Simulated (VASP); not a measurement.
## TaIn2S2 in VASP: convergence with ENCUT

Input of the first run (ENCUT 200 eV); the others differ in this setting and in those tied to it:

Contents of INCAR:

```
SYSTEM = TaIn2S2
PREC = Accurate
ENCUT = 200
EDIFF = 1E-6
ISMEAR = 0
SIGMA = 0.02
LREAL = .FALSE.
LASPH = .TRUE.
NELM = 100
ALGO = Normal
ISIF = 2
LWAVE = .FALSE.
LCHARG = .FALSE.
GGA = PE
```

File KPOINTS:

```
regular mesh
0
G
  7 7 1
  0 0 0
```

The input POSCAR:

```
TaIn2S2
1.0
    3.3157507391      0.0000000000      0.0000000000
   -1.6578753696      2.8715243727      0.0000000000
    0.0000000000      0.0000000000     23.8304061700
In S Ta
2 2 1
Direct
    0.6666666700      0.3333333400      0.3147239685
    0.6666666700      0.3333333400      0.6852760315
    0.6666666700      0.3333333400      0.4348229529
    0.6666666700      0.3333333400      0.5651770471
    0.0000000000      0.0000000000      0.5000000000
```

Potentials or basis: VASP PAW PBE potentials, release 64 (In_d, S, Ta_pv).

Launch:

```console
$ cat potpaw_PBE.64/In_d/POTCAR potpaw_PBE.64/S/POTCAR potpaw_PBE.64/Ta_pv/POTCAR > POTCAR
$ mpirun -np 1 vasp_std > vasp.out
```

Hardware: 1 thread of Intel(R) Xeon(R) 6975P-C (Granite Rapids) (shared host).

Question: The values tried are 200 eV, 250 eV, 300 eV, 350 eV, 400 eV, 450 eV, 500 eV, 600 eV, 800 eV, loosest first. From which on does the energy stay within 1 meV/atom of the tightest run that finished?

Answer: From 400 eV on.

| ENCUT | energy less the tightest run, at zero smearing (meV/atom) | largest force (eV/Å) | SCF cycles | CPU time (s) | peak memory (GiB) |
| --- | --- | --- | --- | --- | --- |
| 200 eV | 70.15 | 0.439 | 25 | 13 | 0.16 |
| 250 eV | 7.83 | 0.437 | 25 | 20 | 0.19 |
| 300 eV | 3.43 | 0.424 | 25 | 26 | 0.22 |
| 350 eV | 1.56 | 0.414 | 27 | 31 | 0.24 |
| 400 eV | 0.52 | 0.413 | 19 | 32 | 0.29 |
| 450 eV | 0.32 | 0.411 | 25 | 43 | 0.3 |
| 500 eV | 0.31 | 0.411 | 25 | 50 | 0.33 |
| 600 eV | 0.06 | 0.410 | 25 | 77 | 0.41 |
| 800 eV | 0.00 | 0.410 | 24 | 120 | 0.57 |

Against the tightest run, the largest force stays within 0.005 eV/Å from 350 eV on. The tightest run that finished is the yardstick and may itself not be fully converged.

The run has no spin-orbit coupling, so splittings on Ta are missing.
